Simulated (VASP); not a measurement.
# MnSe (Fm-3m) in VASP: vibrations by perturbation theory with PBEsol

Aim: the vibrations by perturbation theory of MnSe with PBEsol.

All numbers are computed with VASP 6.6.1; they aren't measurements. Logs are shortened: lines on timing, memory, paths and dates and some standing lists are left out, and cuts for length are marked.

### Step 1. The cell of the first run

It takes space group Fm-3m (No. 225, cubic). Conventional cell: a = 5.221 Å, b = 5.221 Å, c = 5.221 Å, α = 90.00°, β = 90.00°, γ = 90.00°. Within 3.4 Å of Mn (site symmetry m-3m) lie 6 Se at 2.61 Å. Se (site symmetry m-3m) has 6 Mn at 2.61 Å within 3.4 Å.

### Step 2. Vibrations by perturbation theory, PBEsol, collinear spin, ferromagnetic start

Input file INCAR:

```
PREC = Accurate
ENCUT = 520
EDIFF = 1E-8
ISMEAR = 0
SIGMA = 0.15
LREAL = F
LASPH = T
NELM = 150
ALGO = Normal
ISIF = 2
LWAVE = F
LCHARG = T
ISPIN = 2
MAGMOM = 4.27 0
LORBIT = 11
LMAXMIX = 4
GGA = PS
IBRION = 8
NSW = 1
```

Input file KPOINTS:

```
regular mesh
0
Gamma
  12 12 12
```

Input file POSCAR:

```
MnSe
1.0
    0.0000000000      2.6107019031      2.6107019031
    2.6107019031      0.0000000000      2.6107019031
    2.6107019031      2.6107019031      0.0000000000
Mn Se
1 1
Direct
    0.0000000000      0.0000000000      0.0000000000
    0.5000000000      0.5000000000      0.5000000000
```

Potentials or basis: VASP PAW PBE potentials, release 64 (Mn_pv, Se).

Run with:

```bash
cat potpaw_PBE.64/Mn_pv/POTCAR potpaw_PBE.64/Se/POTCAR > POTCAR
mpirun -np 1 vasp_std > vasp.out
```

OUTCAR:

```text
PREC = Accurate
   ENCUT = 520
   EDIFF = 1E-8
   ISMEAR = 0
   LREAL = F
   LASPH = T
   NELM = 150
   ISIF = 2
   ISPIN = 2
   LORBIT = 11
   GGA = PS
   IBRION = 8
   NSW = 1

 ion  position               nearest neighbor table
   1  0.000  0.000  0.000-   2 2.61   2 2.61   2 2.61   2 2.61   2 2.61   2 2.61
   2  0.500  0.500  0.500-   1 2.61   1 2.61   1 2.61   1 2.61   1 2.61   1 2.61

  LATTYP: Found a face centered cubic cell.
 ALAT       =     5.2214038062

  Lattice vectors:

 A1 = (   0.0000000000,   2.6107019031,   2.6107019031)
 A2 = (   2.6107019031,   0.0000000000,   2.6107019031)
 A3 = (   2.6107019031,   2.6107019031,   0.0000000000)

Analysis of symmetry for initial positions (statically):
=====================================================================
 Subroutine PRICEL returns:
 Original cell was already a primitive cell.

 Routine SETGRP: Setting up the symmetry group for a
 face centered cubic supercell.

 Subroutine GETGRP returns: Found 48 space group operations
 (whereof 48 operations were pure point group operations)
 out of a pool of 48 trial point group operations.

The static configuration has the point symmetry O_h .

Analysis of symmetry for dynamics (positions and initial velocities):
=====================================================================
 Subroutine PRICEL returns:
 Original cell was already a primitive cell.

 Routine SETGRP: Setting up the symmetry group for a
 face centered cubic supercell.

 Subroutine GETGRP returns: Found 48 space group operations
 (whereof 48 operations were pure point group operations)
 out of a pool of 48 trial point group operations.

The dynamic configuration has the point symmetry O_h .

Analysis of structural, dynamic, and magnetic symmetry:
=====================================================================
 Subroutine PRICEL returns:
 Original cell was already a primitive cell.

 Routine SETGRP: Setting up the symmetry group for a
 face centered cubic supercell.

 Subroutine GETGRP returns: Found 48 space group operations
 (whereof 48 operations were pure point group operations)
 out of a pool of 48 trial point group operations.

The overall configuration has the point symmetry O_h .

 Subroutine INISYM returns: Found 48 space group operations
 (whereof 48 operations are pure point group operations),
 and found     1 'primitive' translations

----------------------------------------------------------------------------------------

                                     Primitive cell

  volume of cell :      35.5879

  direct lattice vectors                    reciprocal lattice vectors
     0.000000000  2.610701903  2.610701903    -0.191519376  0.191519376  0.191519376
     2.610701903  0.000000000  2.610701903     0.191519376 -0.191519376  0.191519376
     2.610701903  2.610701903  0.000000000     0.191519376  0.191519376 -0.191519376

  length of vectors
     3.692090039  3.692090039  3.692090039     0.331721290  0.331721290  0.331721290

  position of ions in fractional coordinates (direct lattice)
     0.000000000  0.000000000  0.000000000
     0.500000000  0.500000000  0.500000000

  ion indices of the primitive-cell ions
   primitive index   ion index
                 1           1
                 2           2

----------------------------------------------------------------------------------------

 KPOINTS: regular mesh

Automatic generation of k-mesh.
[... 132 lines left out ...]
      6       3.4711      1.00000
      7       3.4711      1.00000
      8       3.5682      1.00000
      9       3.5682      1.00000
     10       5.3029      1.00000
     11       5.3029      1.00000
     12       5.3029      1.00000
     13       8.7710      0.00000
     14      15.4798      0.00000
[... 403 lines left out ...]
      4      -6.9486      1.00000
      5      -0.3553      1.00000
      6       1.6597      1.00000
      7       1.9284      1.00000
      8       4.0073      1.00000
      9       4.0165      1.00000
     10       4.3611      1.00000
     11       6.0102      1.00000
     12       7.1601      0.00237
     13      10.3202      0.00000
     14      12.2845      0.00000
     15      13.1398      0.00000

 [... further k-points ...]

 spin component 2

 k-point     1 :       0.0000    0.0000    0.0000
  band No.  band energies     occupation
      1     -39.4152      1.00000
      2     -39.4152      1.00000
      3     -39.4152      1.00000
      4      -8.2950      1.00000
      5       5.4913      1.00000
      6       5.4913      1.00000
      7       5.4913      1.00000
      8       6.7637      0.81930
      9       6.7637      0.81929
     10       6.7637      0.81929
     11       6.8968      0.36589
     12       6.8968      0.36589
     13       9.6243      0.00000
     14      16.4676      0.00000
[... 416 lines left out ...]
 [... further k-points ...]

------------------------ aborting loop because EDIFF is reached ----------------------------------------

  FORCE on cell =-STRESS in cart. coord.  units (eV):
  Direction    XX          YY          ZZ          XY          YZ          ZX
  --------------------------------------------------------------------------------------
  -------------------------------------------------------------------------------------
  Total        0.1387871      0.1387871      0.1387871     -0.0000000     -0.0000000      0.0000000
  in kB        6.2482398      6.2482398      6.2482398     -0.0000000     -0.0000000      0.0000000
  external PRESSURE =       6.2482398 kB  Pullay stress =       0.0000000 kB

 VOLUME and BASIS-vectors are now :
 -----------------------------------------------------------------------------
  energy-cutoff  :      520.00
  volume of cell :       35.59
      direct lattice vectors                 reciprocal lattice vectors
     0.000000000  2.610701903  2.610701903    -0.191519376  0.191519376  0.191519376
     2.610701903  0.000000000  2.610701903     0.191519376 -0.191519376  0.191519376
     2.610701903  2.610701903  0.000000000     0.191519376  0.191519376 -0.191519376

 POSITION                                       TOTAL-FORCE (eV/Angst)
 -----------------------------------------------------------------------------------
      0.00000      0.00000      0.00000        -0.000000      0.000000     -0.000000
      2.61070      2.61070      2.61070         0.000000     -0.000000      0.000000
 -----------------------------------------------------------------------------------
    total drift:                               -0.000000      0.000000      0.000000

  FREE ENERGIE OF THE ION-ELECTRON SYSTEM (eV)
  ---------------------------------------------------
  free  energy   TOTEN  =       -14.0576377557 eV

  energy  without entropy=      -14.0455805205  energy(sigma->0) =      -14.05160914

[... ionic steps 2 to 3 ...]

--------------------------------------- Ionic step        4  -------------------------------------------

------------------------ aborting loop because EDIFF is reached ----------------------------------------

[... ionic steps 5 to 6 ...]

--------------------------------------- Ionic step        7  -------------------------------------------

 Free energy of the ion-electron system (eV)
  ---------------------------------------------------
  ---------------------------------------------------
  free energy    TOTEN  =        -0.07887832 eV

  energy without entropy =       -0.07887832

------------------------ aborting loop because EDIFF is reached ----------------------------------------

 INTERNAL STRAIN TENSOR  FOR ION    2  DIRECTION 1   (eV/Angst):
 -----------------------------------------------------------------------------
    -0.00259 -0.00000 -0.00000
     0.00000  0.01273  0.00000
    -0.00000  0.00000  0.01273

 INTERNAL STRAIN TENSOR FOR ION    2 for displacements in x,y,z  (eV/Angst):
          X           Y           Z          XY          YZ          ZX
  --------------------------------------------------------------------------------
  x     0.00000     0.00000     0.00000     0.00000     0.00000     0.00000
  y     0.00000     0.00000     0.00000     0.00000     0.00000     0.00000
  z     0.00000     0.00000     0.00000     0.00000     0.00000     0.00000

 SECOND DERIVATIVES (NOT SYMMETRIZED)
 ------------------------------------
               1X          1Y          1Z          2X          2Y          2Z
  1X    -4.427189    0.000000    0.000000    4.427189    0.000000    0.000000
  1Y     0.000000   -4.427189    0.000000    0.000000    4.427189    0.000000
  1Z     0.000000    0.000000   -4.427189    0.000000    0.000000    4.427189
  2X     4.472056    0.000000    0.000000   -4.472056    0.000000    0.000000
  2Y     0.000000    4.472056    0.000000    0.000000   -4.472056    0.000000
  2Z     0.000000    0.000000    4.472056    0.000000    0.000000   -4.472056

 Eigenvectors and eigenvalues of the dynamical matrix
 ----------------------------------------------------

   1 f  =    5.791142 THz    36.386817 2PiTHz  193.171700 cm-1    23.950228 meV
             X         Y         Z           dx          dy          dz
      0.000000  0.000000  0.000000     0.000000    0.766329    0.000000
      2.610702  2.610702  2.610702     0.000000   -0.642449    0.000000
[... 21 lines left out ...]
   6 f/i=    0.014375 THz     0.090318 2PiTHz    0.479485 cm-1     0.059449 meV
             X         Y         Z           dx          dy          dz
      0.000000  0.000000  0.000000     0.000000    0.000000   -0.642449
      2.610702  2.610702  2.610702     0.000000    0.000000   -0.766329

--------------------------------------------------------------------------------------------------------

 ELASTIC MODULI CONTR FROM IONIC RELAXATION (kBar)
 Direction    XX          YY          ZZ          XY          YZ          ZX
 --------------------------------------------------------------------------------
 XX           0.0000      0.0000      0.0000      0.0000      0.0000      0.0000
 YY           0.0000      0.0000      0.0000      0.0000      0.0000      0.0000
 ZZ           0.0000      0.0000      0.0000      0.0000      0.0000      0.0000
 XY           0.0000      0.0000      0.0000      0.0000      0.0000      0.0000
 YZ           0.0000      0.0000      0.0000      0.0000      0.0000      0.0000
 ZX           0.0000      0.0000      0.0000      0.0000      0.0000      0.0000
 --------------------------------------------------------------------------------

 total charge

# of ion       s       p       d       tot
------------------------------------------
    1        0.244   6.194   5.004  11.442
    2        1.449   2.401   0.053   3.903
--------------------------------------------------
tot          1.693   8.595   5.057  15.345

 magnetization (x)

# of ion       s       p       d       tot
------------------------------------------
    1        0.056   0.046   3.849   3.951
    2        0.024   0.022   0.019   0.065
--------------------------------------------------
tot          0.080   0.067   3.868   4.016
```

It took 12 min on 1 thread of Intel Xeon Platinum 8259CL at 2.50GHz (Skylake/Cascade Lake), shared host; peak memory 0.46 GiB.

What came out:

* Net moment: 4.30 μB per cell
* Site moments: Mn +3.95; Se +0.07 μB
* Valence electrons inside the program's atomic spheres: Mn 11.44; Se 3.90
* Highest phonon frequency at Γ, LO-TO splitting left out: 193 cm⁻¹

Phonon frequencies in cm⁻¹ (negative: imaginary):
| q point | frequencies |
| --- | --- |
| (0.000, 0.000, 0.000) | 0 0 0 193 193 193 |

Caveat: the PAW data sets were made with another functional, which shifts forces and pressure a little; a cell with one magnetic atom can't hold antiferromagnetic order, which such compounds often take.
